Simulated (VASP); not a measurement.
# NbRu3 (Pm-3m) in VASP: notebook

NbRu3 is run at these levels: LDA; tasks: single point.

Everything below comes from runs of VASP 6.6.1. Logs are shortened: lines on timing, memory, paths and dates and some standing lists are left out, and cuts for length are marked.

### 1 The cell of the first run

The structure is cubic, space group Pm-3m (No. 221). The conventional cell has a = 3.859 Å, b = 3.859 Å, c = 3.859 Å, α = 90.00°, β = 90.00°, γ = 90.00°. Within 3.6 Å of Ru (site symmetry 4/mmm) lie 8 Ru at 2.73 Å and 4 Nb at 2.73 Å. Within 3.6 Å of Nb (site symmetry m-3m) lie 12 Ru at 2.73 Å.

### 2 Single point, LDA (volume scaled by 0.98)

Contents of INCAR:

```
ALGO = Normal
EDIFF = 1E-6
ENCUT = 500
GGA = CA
GGA_COMPAT = False
ISIF = 2
ISMEAR = -1
LASPH = True
LCHARG = True
LELF = True
LREAL = False
LVHAR = True
LWAVE = False
NBANDS = 36
NELM = 120
PREC = Accurate
SIGMA = 0.05
```

Contents of KPOINTS:

```
k-points
0
Gamma
  7 7 7
```

Contents of POSCAR:

```
NbRu3
1.0
    3.8590356339      0.0000000000      0.0000000000
    0.0000000000      3.8590356339      0.0000000000
    0.0000000000      0.0000000000      3.8590356339
Ru Nb
3 1
Direct
    0.5000000000      0.0000000000      0.5000000000
    0.5000000000      0.5000000000      0.0000000000
    0.0000000000      0.5000000000      0.5000000000
    0.0000000000      0.0000000000      0.0000000000
```

Potentials or basis: VASP PAW LDA potentials, release 64 (Ru_pv, Nb_sv).

The run is started by

```sh
cat potpaw_LDA.64/Ru_pv/POTCAR potpaw_LDA.64/Nb_sv/POTCAR > POTCAR
mpirun -np 1 vasp_std > vasp.out
```

OUTCAR:

```text
EDIFF = 1E-6
   ENCUT = 500
   GGA = CA
   ISIF = 2
   ISMEAR = -1
   LASPH = True
   LREAL = False
   NELM = 120
   PREC = Accurate

 ion  position               nearest neighbor table
   1  0.500  0.000  0.500-   2 2.73   3 2.73   4 2.73   2 2.73   4 2.73   2 2.73   3 2.73   2 2.73
                             3 2.73   4 2.73   4 2.73   3 2.73
   2  0.500  0.500  0.000-   1 2.73   3 2.73   4 2.73   1 2.73   3 2.73   1 2.73   4 2.73   1 2.73
                             3 2.73   4 2.73   3 2.73   4 2.73
   3  0.000  0.500  0.500-   1 2.73   2 2.73   4 2.73   2 2.73   4 2.73   1 2.73   4 2.73   4 2.73
                             1 2.73   2 2.73   2 2.73   1 2.73
   4  0.000  0.000  0.000-   1 2.73   2 2.73   3 2.73   1 2.73   3 2.73   2 2.73   3 2.73   3 2.73
                             1 2.73   2 2.73   1 2.73   2 2.73

  LATTYP: Found a simple cubic cell.
 ALAT       =     3.8590356339

  Lattice vectors:

 A1 = (   3.8590356339,   0.0000000000,   0.0000000000)
 A2 = (   0.0000000000,   3.8590356339,   0.0000000000)
 A3 = (   0.0000000000,   0.0000000000,   3.8590356339)

Analysis of symmetry for initial positions (statically):
=====================================================================
 Subroutine PRICEL returns:
 Original cell was already a primitive cell.

 Routine SETGRP: Setting up the symmetry group for a
 simple cubic supercell.

 Subroutine GETGRP returns: Found 48 space group operations
 (whereof 48 operations were pure point group operations)
 out of a pool of 48 trial point group operations.

The static configuration has the point symmetry O_h .

Analysis of symmetry for dynamics (positions and initial velocities):
=====================================================================
 Subroutine PRICEL returns:
 Original cell was already a primitive cell.

 Routine SETGRP: Setting up the symmetry group for a
 simple cubic supercell.

 Subroutine GETGRP returns: Found 48 space group operations
 (whereof 48 operations were pure point group operations)
 out of a pool of 48 trial point group operations.

The dynamic configuration has the point symmetry O_h .

 Subroutine INISYM returns: Found 48 space group operations
 (whereof 48 operations are pure point group operations),
 and found     1 'primitive' translations

----------------------------------------------------------------------------------------

                                     Primitive cell

  volume of cell :      57.4694

  direct lattice vectors                    reciprocal lattice vectors
     3.859035634  0.000000000  0.000000000     0.259132098  0.000000000  0.000000000
     0.000000000  3.859035634  0.000000000     0.000000000  0.259132098  0.000000000
     0.000000000  0.000000000  3.859035634     0.000000000  0.000000000  0.259132098

  length of vectors
     3.859035634  3.859035634  3.859035634     0.259132098  0.259132098  0.259132098

  position of ions in fractional coordinates (direct lattice)
     0.500000000  0.000000000  0.500000000
     0.500000000  0.500000000  0.000000000
     0.000000000  0.500000000  0.500000000
     0.000000000  0.000000000  0.000000000

  ion indices of the primitive-cell ions
   primitive index   ion index
                 1           1
                 2           2
                 3           3
                 4           4

----------------------------------------------------------------------------------------

 KPOINTS: k-points

Automatic generation of k-mesh.
 Grid dimensions read from file:
 generate k-points for:    7    7    7

 Generating k-lattice:

  Cartesian coordinates                     Fractional coordinates (reciprocal lattice)
     0.037018871  0.000000000  0.000000000     0.142857143  0.000000000  0.000000000
     0.000000000  0.037018871  0.000000000     0.000000000  0.142857143  0.000000000
     0.000000000  0.000000000  0.037018871     0.000000000  0.000000000  0.142857143

  Length of vectors
     0.037018871  0.037018871  0.037018871

  Shift w.r.t. Gamma in fractional coordinates (k-lattice)
     0.000000000  0.000000000  0.000000000

 Subroutine IBZKPT returns following result:
 ===========================================

 Found     20 irreducible k-points:

 Following reciprocal coordinates:
            Coordinates               Weight
  0.000000  0.000000  0.000000      1.000000
  0.142857  0.000000  0.000000      6.000000
  0.285714  0.000000  0.000000      6.000000
  0.428571  0.000000  0.000000      6.000000
  0.142857  0.142857  0.000000     12.000000
  0.285714  0.142857  0.000000     24.000000
[... 12 lines left out ...]
  0.428571  0.428571  0.285714     24.000000
  0.428571  0.428571  0.428571      8.000000
   k-points           NKPTS =     20   k-points in BZ     NKDIM =     20   number of bands    NBANDS=     36
   number of dos      NEDOS =    301   number of ions     NIONS =      4
   total plane-waves  NPLWV =  21952
   dimension x,y,z NGX =    28 NGY =   28 NGZ =   28
   dimension x,y,z NGXF=    56 NGYF=   56 NGZF=   56
   ions per type =               3   1
   NGX,Y,Z   is equivalent  to a cutoff of  12.06, 12.06, 12.06 a.u.
   NGXF,Y,Z  is equivalent  to a cutoff of  24.12, 24.12, 24.12 a.u.
 SYSTEM =  unknown system
   PREC   = accura    normal or accurate (medium, high low for compatibility)
   ISTART =      0    job   : 0-new  1-cont  2-samecut
   ICHARG =      2    charge: 1-file 2-atom 10-const
   ISPIN  =      1    spin polarized calculation?
   LNONCOLLINEAR =      F non collinear calculations
   LSORBIT =      F    spin-orbit coupling
   LASPH  =      T    aspherical Exc in radial PAW
   ENCUT  =  500.0 eV  36.75 Ry    6.06 a.u.   7.04  7.04  7.04*2*pi/ulx,y,z
   NELM   =    120;   NELMIN=  2; NELMDL= -5     # of ELM steps
   EDIFF  = 0.1E-05   stopping-criterion for ELM
   LREAL  =      F    real-space projection
   EDIFFG = 0.1E-04   stopping-criterion for IOM
   NSW    =      0    number of steps for IOM
   IBRION =     -1    ionic relax: 0-MD 1-quasi-New 2-CG
   NFREE  =      0    steps in history (QN), initial steepest desc. (CG)
   ISIF   =      2    stress and relaxation
   ISYM   =      2    0-nonsym 1-usesym 2-fastsym
   POTIM  = 0.5000    time-step for ionic-motion
   TEBEG  =    0.0;   TEEND  =   0.0 temperature during run
   PSTRESS=    0.0 pullay stress
   NELECT =      55.0000    total number of electrons
   NUPDOWN=      -1.0000    fix difference up-down
   EMIN   =  10.00;   EMAX   =-10.00  energy-range for DOS
   EFERMI =   0.00;   METHOD = LEGACY
   ISMEAR =    -1;   SIGMA  =   0.05  broadening in eV -4-tet -1-fermi 0-gaus
   EFERMI_NEDOS =   21; number of points for ismear=-14 and -15
   IALGO  =     38    algorithm
   IMIX   =      4    mixing-type and parameters
     AMIX     =   0.40;   BMIX     =  1.00
     AMIX_MAG =   1.60;   BMIX_MAG =  1.00
  volume/ion in A,a.u.               =      14.37        96.96
  Fermi-wavevector in a.u.,A,eV,Ry     =   1.613307  3.048708 35.412680  2.602759
  Thomas-Fermi vector in A             =   2.708397
   LORBIT       =      0    0 simple, 1 ext, 2 COOP (PROOUT), +10 PAW based schemes
   GGA     = CA    functional components
   LHFCALC =     F    Hartree Fock is set to
   AEXX    =    0.0000 exact exchange contribution
   IVDW    =     0    specifies the selected vdW correction
   LEPSILON=     F    determine dielectric tensor
   LRPA    =     F    only Hartree local field effects (RPA)
 non-spin polarized calculation
  energy-cutoff  :      500.00
  volume of cell :       57.47
 maximum number of plane-waves:      1474
   NGX = 15   NGY = 15   NGZ = 15

 number of electron      54.9999982 magnetization

 Free energy of the ion-electron system (eV)
  ---------------------------------------------------
  ext. energy  EPLUGINS =         0.00000000
  ---------------------------------------------------
  free energy    TOTEN  =       -43.85539411 eV

  energy without entropy =      -43.82289585  energy(sigma->0) =      -43.83914498

 E-fermi :  12.3619     XC(G=0): -14.0062

 val. band max:       12.3441423861   @ k =   0.4286   0.1429   0.0000
 cond. band min:      12.3905854328   @ k =   0.4286   0.2857   0.1429
 fundamental gap:      0.0464430467
 Fermi energy:        12.3619159406

 k-point     1 :       0.0000    0.0000    0.0000
  band No.  band energies     occupation
      1     -42.0851      2.00000
      2     -30.2626      2.00000
      3     -30.2626      2.00000
      4     -30.2626      2.00000
      5     -29.8420      2.00000
      6     -29.8420      2.00000
[... 28 lines left out ...]
     35      17.1541      0.00000
     36      17.1541      0.00000

 k-point     2 :       0.1429    0.0000    0.0000
  band No.  band energies     occupation
      1     -42.0855      2.00000
      2     -30.2449      2.00000
      3     -30.2449      2.00000
      4     -30.2328      2.00000
      5     -29.8479      2.00000
      6     -29.8479      2.00000
[... 28 lines left out ...]
     35      17.1351      0.00000
     36      18.4850      0.00000

 k-point     3 :       0.2857    0.0000    0.0000
  band No.  band energies     occupation
      1     -42.0864      2.00000
      2     -30.1992      2.00000
      3     -30.1992      2.00000
      4     -30.1490      2.00000
      5     -29.8683      2.00000
      6     -29.8683      2.00000
[... 28 lines left out ...]
     35      17.0985      0.00000
     36      20.4823      0.00000
[... 586 lines left out ...]
 k-point    19 :       0.4286    0.4286    0.2857
  band No.  band energies     occupation
      1     -42.0824      2.00000
      2     -30.4005      2.00000
      3     -30.1658      2.00000
      4     -30.1220      2.00000
      5     -30.1180      2.00000
      6     -29.7899      2.00000
[... 28 lines left out ...]
     35      16.3848      0.00000
     36      17.5392      0.00000

 k-point    20 :       0.4286    0.4286    0.4286
  band No.  band energies     occupation
      1     -42.0806      2.00000
      2     -30.4608      2.00000
      3     -30.1749      2.00000
      4     -30.1749      2.00000
      5     -30.1743      2.00000
      6     -29.7125      2.00000
[... 28 lines left out ...]
     35      16.4916      0.00000
     36      16.6147      0.00000

------------------------ aborting loop because EDIFF is reached ----------------------------------------

  FORCE on cell =-STRESS in cart. coord.  units (eV):
  Direction    XX          YY          ZZ          XY          YZ          ZX
  --------------------------------------------------------------------------------------
  -------------------------------------------------------------------------------------
  Total       -2.4340397     -2.4340397     -2.4340397      0.0000000      0.0000000     -0.0000000
  in kB      -67.8581270    -67.8581270    -67.8581270      0.0000000      0.0000000     -0.0000000
  external PRESSURE =     -67.8581270 kB  Pullay stress =       0.0000000 kB

 VOLUME and BASIS-vectors are now :
 -----------------------------------------------------------------------------
  energy-cutoff  :      500.00
  volume of cell :       57.47
      direct lattice vectors                 reciprocal lattice vectors
     3.859035634  0.000000000  0.000000000     0.259132098  0.000000000  0.000000000
     0.000000000  3.859035634  0.000000000     0.000000000  0.259132098  0.000000000
     0.000000000  0.000000000  3.859035634     0.000000000  0.000000000  0.259132098

 POSITION                                       TOTAL-FORCE (eV/Angst)
 -----------------------------------------------------------------------------------
      1.92952      0.00000      1.92952         0.000000      0.000000      0.000000
      1.92952      1.92952      0.00000         0.000000      0.000000      0.000000
      0.00000      1.92952      1.92952         0.000000      0.000000      0.000000
      0.00000      0.00000      0.00000         0.000000      0.000000      0.000000
 -----------------------------------------------------------------------------------
    total drift:                                0.000000      0.000000      0.000000

  FREE ENERGIE OF THE ION-ELECTRON SYSTEM (eV)
  ---------------------------------------------------
  free  energy   TOTEN  =       -43.8553941094 eV

  energy  without entropy=      -43.8228958470  energy(sigma->0) =      -43.83914498
```

Run time: 33 s. Hardware: 1 thread of Intel Xeon 6975P-C, shared host; peak memory 0.16 GiB.

Results:

| Item | Value |
| --- | --- |
| Free energy | -43.8554 eV |
| Pressure | -6.8 GPa |

Caveat: the cell differs from its parent crystal (volume scaled by 0.98).

### 3 Single point, LDA

This run uses another cell than the first one, of 14.66 Å³/atom, 1.020 times its volume.

Contents of INCAR:

```
  ALGO = Normal
  EDIFF = 1E-6
  ENCUT = 500
  GGA = CA
  GGA_COMPAT = F
  ISIF = 2
  ISMEAR = -1
  LASPH = T
  LCHARG = F
  LREAL = F
  LWAVE = F
  NBANDS = 36
  NELM = 120
  PREC = Accurate
  SIGMA = 0.05
```

KPOINTS is that of step 2.

Contents of POSCAR:

```
NbRu3
1.0
    3.8851109900      0.0000000000      0.0000000000
    0.0000000000      3.8851109900      0.0000000000
    0.0000000000      0.0000000000      3.8851109900
Ru Nb
3 1
Direct
    0.5000000000      0.0000000000      0.5000000000
    0.5000000000      0.5000000000      0.0000000000
    0.0000000000      0.5000000000      0.5000000000
    0.0000000000      0.0000000000      0.0000000000
```

Potentials or basis: VASP PAW LDA potentials, release 64 (Ru_pv, Nb_sv).

The run is started by

```sh
cat potpaw_LDA.64/Ru_pv/POTCAR potpaw_LDA.64/Nb_sv/POTCAR > POTCAR
mpirun -np 1 vasp_std > vasp.out
```

OUTCAR:

```text
EDIFF = 1E-6
   ENCUT = 500
   GGA = CA
   ISIF = 2
   ISMEAR = -1
   LASPH = T
   LREAL = F
   NELM = 120
   PREC = Accurate

 ion  position               nearest neighbor table
   1  0.500  0.000  0.500-   2 2.75   3 2.75   4 2.75   2 2.75   4 2.75   2 2.75   3 2.75   2 2.75
                             3 2.75   4 2.75   4 2.75   3 2.75
   2  0.500  0.500  0.000-   1 2.75   3 2.75   4 2.75   1 2.75   3 2.75   1 2.75   4 2.75   1 2.75
                             3 2.75   4 2.75   3 2.75   4 2.75
   3  0.000  0.500  0.500-   1 2.75   2 2.75   4 2.75   2 2.75   4 2.75   1 2.75   4 2.75   4 2.75
                             1 2.75   2 2.75   2 2.75   1 2.75
   4  0.000  0.000  0.000-   1 2.75   2 2.75   3 2.75   1 2.75   3 2.75   2 2.75   3 2.75   3 2.75
                             1 2.75   2 2.75   1 2.75   2 2.75

  LATTYP: Found a simple cubic cell.
 ALAT       =     3.8851109900

  Lattice vectors:

 A1 = (   3.8851109900,   0.0000000000,   0.0000000000)
 A2 = (   0.0000000000,   3.8851109900,   0.0000000000)
 A3 = (   0.0000000000,   0.0000000000,   3.8851109900)

Analysis of symmetry for initial positions (statically):
[... 172 lines left out ...]

 val. band max:       12.0033482288   @ k =   0.4286   0.1429   0.0000
 cond. band min:      12.0477449221   @ k =   0.1429   0.1429   0.1429
 fundamental gap:      0.0443966933
 Fermi energy:        12.0156864490

 k-point     1 :       0.0000    0.0000    0.0000
  band No.  band energies     occupation
      1     -42.4677      2.00000
      2     -30.5611      2.00000
      3     -30.5611      2.00000
      4     -30.5611      2.00000
      5     -30.1659      2.00000
      6     -30.1659      2.00000
[... 769 lines left out ...]
     35      16.0559      0.00000
     36      16.1619      0.00000

------------------------ aborting loop because EDIFF is reached ----------------------------------------

  FORCE on cell =-STRESS in cart. coord.  units (eV):
  Direction    XX          YY          ZZ          XY          YZ          ZX
  --------------------------------------------------------------------------------------
  -------------------------------------------------------------------------------------
  Total       -4.4587469     -4.4587469     -4.4587469     -0.0000000      0.0000000     -0.0000000
  in kB     -121.8184618   -121.8184618   -121.8184618     -0.0000000      0.0000000     -0.0000000
  external PRESSURE =    -121.8184618 kB  Pullay stress =       0.0000000 kB

 VOLUME and BASIS-vectors are now :
 -----------------------------------------------------------------------------
  energy-cutoff  :      500.00
  volume of cell :       58.64
      direct lattice vectors                 reciprocal lattice vectors
     3.885110990  0.000000000  0.000000000     0.257392904  0.000000000  0.000000000
     0.000000000  3.885110990  0.000000000     0.000000000  0.257392904  0.000000000
     0.000000000  0.000000000  3.885110990     0.000000000  0.000000000  0.257392904

 POSITION                                       TOTAL-FORCE (eV/Angst)
 -----------------------------------------------------------------------------------
      1.94256      0.00000      1.94256         0.000000      0.000000      0.000000
      1.94256      1.94256      0.00000         0.000000      0.000000      0.000000
      0.00000      1.94256      1.94256         0.000000      0.000000      0.000000
      0.00000      0.00000      0.00000         0.000000      0.000000      0.000000
 -----------------------------------------------------------------------------------
    total drift:                                0.000000      0.000000      0.000000

  FREE ENERGIE OF THE ION-ELECTRON SYSTEM (eV)
  ---------------------------------------------------
  free  energy   TOTEN  =       -43.7868340404 eV

  energy  without entropy=      -43.7539866343  energy(sigma->0) =      -43.77041034
```

Run time: 33 s. Hardware: 1 thread of Intel Xeon 6975P-C, shared host; peak memory 0.16 GiB.

What came out:

- Free energy: -43.7868 eV
- Pressure: -12.2 GPa

### 4 Single point, LDA (volume scaled by 1.02)

Contents of INCAR:

```
SYSTEM = NbRu3
ALGO = Normal
EDIFF = 1E-6
ENCUT = 500
GGA_COMPAT = .FALSE.
ISIF = 2
ISMEAR = -1
LASPH = .TRUE.
LCHARG = .FALSE.
LREAL = .FALSE.
LWAVE = .FALSE.
NBANDS = 36
NELM = 120
PREC = Accurate
SIGMA = 0.05
```

Contents of KPOINTS:

```
k-points
0
G
  7 7 7
  0 0 0
```

Contents of POSCAR:

```
NbRu3
1.0
    3.9108409517      0.0000000000      0.0000000000
    0.0000000000      3.9108409517      0.0000000000
    0.0000000000      0.0000000000      3.9108409517
Ru Nb
3 1
Direct
    0.5000000000      0.0000000000      0.5000000000
    0.5000000000      0.5000000000      0.0000000000
    0.0000000000      0.5000000000      0.5000000000
    0.0000000000      0.0000000000      0.0000000000
```

The run is started by

```sh
cat potpaw_LDA.64/Ru_pv/POTCAR potpaw_LDA.64/Nb_sv/POTCAR > POTCAR
mpirun -np 1 vasp_std > vasp.out
```

It took 44 s on 1 thread of Intel Xeon 6975P-C, shared host; peak memory 0.17 GiB.

It converged, with:

| Item | Value |
| --- | --- |
| Free energy | -43.6809 eV |
| Pressure | -17.0 GPa |

Levels at points of the mesh, in eV from the Fermi level:
| k point | band 24 | band 25 | band 26 | band 27 | band 28 | band 29 | band 30 | band 31 | band 32 | band 33 |
| --- | --- | --- | --- | --- | --- | --- | --- | --- | --- | --- |
| (0.00, 0.00, 0.00) | 0.40 | 0.40 | 1.67 | 2.16 | 2.16 | 2.16 | 3.47 | 3.47 | 3.83 | 3.83 |

Caveat: the cell differs from its parent crystal (volume scaled by 1.02).

[end of part 1 of 2]
